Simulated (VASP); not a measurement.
# AgAu (R-3m) in VASP: single point with PBEsol

Aim: the single point of AgAu with PBEsol.

Everything below comes from runs of VASP 6.6.1. Logs are shortened: lines on timing, memory, paths and dates and some standing lists are left out, and cuts for length are marked.

### 1 The cell of the first run

It takes space group R-3m (No. 166, trigonal). The conventional cell has a = 2.915 Å, b = 2.915 Å, c = 14.192 Å, α = 90.00°, β = 90.00°, γ = 120.00°. Ag (site symmetry -3m) has 6 Au at 2.90 Å and 6 Ag at 2.92 Å within 3.8 Å. Au (site symmetry -3m) has 6 Ag at 2.90 Å and 6 Au at 2.92 Å within 3.8 Å.

### 2 Single point, PBEsol

INCAR reads:

```
  PREC = Accurate
  ENCUT = 520
  EDIFF = 1E-6
  ISMEAR = 1
  SIGMA = 0.1
  LREAL = False
  LASPH = True
  NELM = 100
  ALGO = Normal
  ISIF = 2
  LWAVE = False
  LCHARG = True
  GGA = PS
  LELF = True
  LVHAR = True
  NBANDS = 18
```

KPOINTS reads:

```
regular mesh
0
Gamma
  9 9 9
```

POSCAR reads:

```
AgAu
1.0
    1.4575878700      0.8415387500      4.7306410800
   -1.4575878700      0.8415387500      4.7306410800
    0.0000000000     -1.6830774900      4.7306410800
Ag Au
1 1
Direct
    0.0000000000      0.0000000000      0.0000000000
    0.5000000000      0.5000000000      0.5000000000
```

Potentials or basis: VASP PAW PBE potentials, release 64 (Ag, Au).

Started as:

```bash
> cat potpaw_PBE.64/Ag/POTCAR potpaw_PBE.64/Au/POTCAR > POTCAR
> mpirun -np 1 vasp_std > vasp.out
```

OUTCAR:

```text
PREC = Accurate
   ENCUT = 520
   EDIFF = 1E-6
   ISMEAR = 1
   LREAL = False
   LASPH = True
   NELM = 100
   ISIF = 2
   GGA = PS

 ion  position               nearest neighbor table
   1  0.000  0.000  0.000-   2 2.90   2 2.90   2 2.90   2 2.90   2 2.90   2 2.90
   2  0.500  0.500  0.500-   1 2.90   1 2.90   1 2.90   1 2.90   1 2.90   1 2.90

  LATTYP: Found a trigonal (rhomboedric) cell.
 ALAT       =     5.0211268550
 COS(alpha) =     0.8314622865

  Lattice vectors:

 A1 = (   1.4575878700,   0.8415387500,   4.7306410800)
 A2 = (  -1.4575878700,   0.8415387500,   4.7306410800)
 A3 = (   0.0000000000,  -1.6830774900,   4.7306410800)

Analysis of symmetry for initial positions (statically):
=====================================================================
 Subroutine PRICEL returns:
 Original cell was already a primitive cell.

 Routine SETGRP: Setting up the symmetry group for a
 trigonal (rhombohedral) supercell.

 Subroutine GETGRP returns: Found 12 space group operations
 (whereof 12 operations were pure point group operations)
 out of a pool of 12 trial point group operations.

The static configuration has the point symmetry D_3d.

Analysis of symmetry for dynamics (positions and initial velocities):
=====================================================================
 Subroutine PRICEL returns:
 Original cell was already a primitive cell.

 Routine SETGRP: Setting up the symmetry group for a
 trigonal (rhombohedral) supercell.

 Subroutine GETGRP returns: Found 12 space group operations
 (whereof 12 operations were pure point group operations)
 out of a pool of 12 trial point group operations.

The dynamic configuration has the point symmetry D_3d.

 Subroutine INISYM returns: Found 12 space group operations
 (whereof 12 operations are pure point group operations),
 and found     1 'primitive' translations

----------------------------------------------------------------------------------------

                                     Primitive cell

  volume of cell :      34.8161

  direct lattice vectors                    reciprocal lattice vectors
     1.457587870  0.841538750  4.730641080     0.343032492  0.198049902  0.070462613
    -1.457587870  0.841538750  4.730641080    -0.343032492  0.198049902  0.070462613
     0.000000000 -1.683077490  4.730641080     0.000000000 -0.396099805  0.070462614

  length of vectors
     5.021126855  5.021126855  5.021126852     0.402318325  0.402318325  0.402318326

  position of ions in fractional coordinates (direct lattice)
     0.000000000  0.000000000  0.000000000
     0.500000000  0.500000000  0.500000000

  ion indices of the primitive-cell ions
   primitive index   ion index
                 1           1
                 2           2

----------------------------------------------------------------------------------------

 KPOINTS: regular mesh

Automatic generation of k-mesh.
 Grid dimensions read from file:
 generate k-points for:    9    9    9

 Generating k-lattice:

  Cartesian coordinates                     Fractional coordinates (reciprocal lattice)
     0.038114721  0.022005545  0.007829179     0.111111111 -0.000000000  0.000000000
    -0.038114721  0.022005545  0.007829179    -0.000000000  0.111111111  0.000000000
     0.000000000 -0.044011089  0.007829179     0.000000000  0.000000000  0.111111111

  Length of vectors
     0.044702036  0.044702036  0.044702036

  Shift w.r.t. Gamma in fractional coordinates (k-lattice)
     0.000000000  0.000000000  0.000000000

 Subroutine IBZKPT returns following result:
 ===========================================

 Found     85 irreducible k-points:

 Following reciprocal coordinates:
            Coordinates               Weight
  0.000000  0.000000  0.000000      1.000000
  0.111111 -0.000000 -0.000000      6.000000
  0.222222  0.000000 -0.000000      6.000000
  0.333333 -0.000000 -0.000000      6.000000
  0.444444  0.000000 -0.000000      6.000000
  0.111111  0.111111 -0.000000      6.000000
[... 16 lines left out ...]
 -0.333333  0.333333  0.000000      6.000000
  0.444444  0.444444 -0.000000      6.000000
 [... further k-points ...]
   k-points           NKPTS =     85   k-points in BZ     NKDIM =     85   number of bands    NBANDS=     18
   number of dos      NEDOS =    301   number of ions     NIONS =      2
   total plane-waves  NPLWV =  64000
   dimension x,y,z NGX =    40 NGY =   40 NGZ =   40
   dimension x,y,z NGXF=    80 NGYF=   80 NGZF=   80
   ions per type =               1   1
   NGX,Y,Z   is equivalent  to a cutoff of  13.24, 13.24, 13.24 a.u.
   NGXF,Y,Z  is equivalent  to a cutoff of  26.49, 26.49, 26.49 a.u.
 SYSTEM =  unknown system
   PREC   = accura    normal or accurate (medium, high low for compatibility)
   ISTART =      0    job   : 0-new  1-cont  2-samecut
   ICHARG =      2    charge: 1-file 2-atom 10-const
   ISPIN  =      1    spin polarized calculation?
   LNONCOLLINEAR =      F non collinear calculations
   LSORBIT =      F    spin-orbit coupling
   LASPH  =      T    aspherical Exc in radial PAW
   ENCUT  =  520.0 eV  38.22 Ry    6.18 a.u.   9.34  9.34  9.34*2*pi/ulx,y,z
   NELM   =    100;   NELMIN=  2; NELMDL= -5     # of ELM steps
   EDIFF  = 0.1E-05   stopping-criterion for ELM
   LREAL  =      F    real-space projection
   EDIFFG = 0.1E-04   stopping-criterion for IOM
   NSW    =      0    number of steps for IOM
   IBRION =     -1    ionic relax: 0-MD 1-quasi-New 2-CG
   NFREE  =      0    steps in history (QN), initial steepest desc. (CG)
   ISIF   =      2    stress and relaxation
   ISYM   =      2    0-nonsym 1-usesym 2-fastsym
   POTIM  = 0.5000    time-step for ionic-motion
   TEBEG  =    0.0;   TEEND  =   0.0 temperature during run
   PSTRESS=    0.0 pullay stress
   NELECT =      22.0000    total number of electrons
   NUPDOWN=      -1.0000    fix difference up-down
   EMIN   =  10.00;   EMAX   =-10.00  energy-range for DOS
   EFERMI =   0.00;   METHOD = LEGACY
   ISMEAR =     1;   SIGMA  =   0.10  broadening in eV -4-tet -1-fermi 0-gaus
   EFERMI_NEDOS =   21; number of points for ismear=-14 and -15
   IALGO  =     38    algorithm
   IMIX   =      4    mixing-type and parameters
     AMIX     =   0.40;   BMIX     =  1.00
     AMIX_MAG =   1.60;   BMIX_MAG =  1.00
  volume/ion in A,a.u.               =      17.41       117.48
  Fermi-wavevector in a.u.,A,eV,Ry     =   1.404825  2.654735 26.851566  1.973534
  Thomas-Fermi vector in A             =   2.527348
   LORBIT       =      0    0 simple, 1 ext, 2 COOP (PROOUT), +10 PAW based schemes
   GGA     = PS    functional components
   LHFCALC =     F    Hartree Fock is set to
   AEXX    =    0.0000 exact exchange contribution
   IVDW    =     0    specifies the selected vdW correction
   LEPSILON=     F    determine dielectric tensor
   LRPA    =     F    only Hartree local field effects (RPA)
 non-spin polarized calculation
 Methfessel and Paxton  Order N= 1 SIGMA  =   0.10
  energy-cutoff  :      520.00
  volume of cell :       34.82
 maximum number of plane-waves:       966
 NGX is ok and might be reduce to    40
   NGX = 19   NGY = 19   NGZ = 19

 number of electron      22.0000001 magnetization

 Free energy of the ion-electron system (eV)
  ---------------------------------------------------
  ext. energy  EPLUGINS =         0.00000000
  ---------------------------------------------------
  free energy    TOTEN  =        -7.33002521 eV

  energy without entropy =       -7.32928148  energy(sigma->0) =       -7.32977730

 E-fermi :   8.5173     XC(G=0): -12.5240

 val. band max:        8.2354171935   @ k =   0.3333   0.2222   0.1111
 cond. band min:       8.5263897562   @ k =   0.4444   0.3333   0.1111
 fundamental gap:      0.2909725627
 Fermi energy:         8.5173308252

 k-point     1 :       0.0000    0.0000    0.0000
  band No.  band energies     occupation
      1      -0.4056      2.00000
      2       1.8841      2.00000
      3       3.7122      2.00000
      4       3.7122      2.00000
      5       3.8348      2.00000
      6       3.8348      2.00000
[... 10 lines left out ...]
     17      25.6065      0.00000
     18      27.2701      0.00000

 k-point     2 :       0.1111   -0.0000   -0.0000
  band No.  band energies     occupation
      1      -0.0345      2.00000
      2       2.1282      2.00000
      3       3.5946      2.00000
      4       3.6846      2.00000
      5       3.8595      2.00000
      6       3.9597      2.00000
[... 10 lines left out ...]
     17      25.0130      0.00000
     18      25.5238      0.00000

 k-point     3 :       0.2222    0.0000   -0.0000
  band No.  band energies     occupation
      1       0.9624      2.00000
      2       2.6548      2.00000
      3       3.3759      2.00000
      4       3.3800      2.00000
      5       4.1202      2.00000
      6       4.1670      2.00000
[... 10 lines left out ...]
     17      24.3617      0.00000
     18      24.7835      0.00000

 k-point     4 :       0.3333   -0.0000   -0.0000
  band No.  band energies     occupation
      1       2.0056      2.00000
      2       2.7167      2.00000
      3       3.2096      2.00000
      4       3.3463      2.00000
      5       3.9202      2.00000
      6       4.0694      2.00000
[... 375 lines left out ...]
      4       3.3845      2.00000
      5       4.2000      2.00000
      6       4.4358      2.00000
[... 10 lines left out ...]
     17      21.0435      0.00000
     18      22.1086      0.00000

 k-point    23 :      -0.3333    0.3333    0.0000
  band No.  band energies     occupation
      1       2.6391      2.00000
      2       3.0061      2.00000
      3       3.0228      2.00000
      4       3.3036      2.00000
      5       3.7662      2.00000
      6       4.0598      2.00000
[... 10 lines left out ...]
     17      19.5329      0.00000
     18      22.5471      0.00000

 k-point    24 :       0.4444    0.4444   -0.0000
  band No.  band energies     occupation
      1       1.6790      2.00000
      2       1.9999      2.00000
      3       2.1609      2.00000
      4       3.7702      2.00000
      5       3.8273      2.00000
      6       5.4638      2.00000
[... 10 lines left out ...]
     17      23.0992      0.00000
     18      25.4347      0.00000

 [... further k-points ...]
[... 5 lines left out ...]
  --------------------------------------------------------------------------------------
  -------------------------------------------------------------------------------------
  Total       -1.2313558     -1.2313558     -0.7354446     -0.0000000     -0.0000000      0.0000000
  in kB      -56.6648857    -56.6648854    -33.8439013     -0.0000000     -0.0000000      0.0000000
  external PRESSURE =     -49.0578908 kB  Pullay stress =       0.0000000 kB

 VOLUME and BASIS-vectors are now :
 -----------------------------------------------------------------------------
  energy-cutoff  :      520.00
  volume of cell :       34.82
      direct lattice vectors                 reciprocal lattice vectors
     1.457587870  0.841538750  4.730641080     0.343032492  0.198049902  0.070462613
    -1.457587870  0.841538750  4.730641080    -0.343032492  0.198049902  0.070462613
     0.000000000 -1.683077490  4.730641080     0.000000000 -0.396099805  0.070462614

 POSITION                                       TOTAL-FORCE (eV/Angst)
 -----------------------------------------------------------------------------------
      0.00000      0.00000      0.00000         0.000000      0.000000      0.000000
      0.00000      0.00000      7.09596         0.000000     -0.000000     -0.000000
 -----------------------------------------------------------------------------------
    total drift:                               -0.000000     -0.000000     -0.000000

  FREE ENERGIE OF THE ION-ELECTRON SYSTEM (eV)
  ---------------------------------------------------
  free  energy   TOTEN  =        -7.3300252088 eV

  energy  without entropy=       -7.3292814810  energy(sigma->0) =       -7.32977730
```

Wall time 2.3 min (1 thread of AMD EPYC 7R43 (Zen 3), shared host); peak memory 0.23 GiB.

What came out:

- Free energy: -7.3300 eV
- Pressure: -4.9 GPa
- Band gap on the k mesh: zero (band 11 reaches 10.80 eV, above the bottom of band 12 at 5.55 eV)

Levels at points of the mesh, in eV from the Fermi level:
| k point | band 8 | band 9 | band 10 | band 11 | band 12 | band 13 | band 14 | band 15 |
| --- | --- | --- | --- | --- | --- | --- | --- | --- |
| (0.00, 0.00, 0.00) | -3.51 | -3.51 | -2.42 | -2.42 | -0.70 | 3.27 | 14.32 | 15.20 |

Caveat: the PAW data sets were made with another functional, which shifts forces and pressure a little; spin-orbit coupling is left out, which moves the levels of the heavy elements.
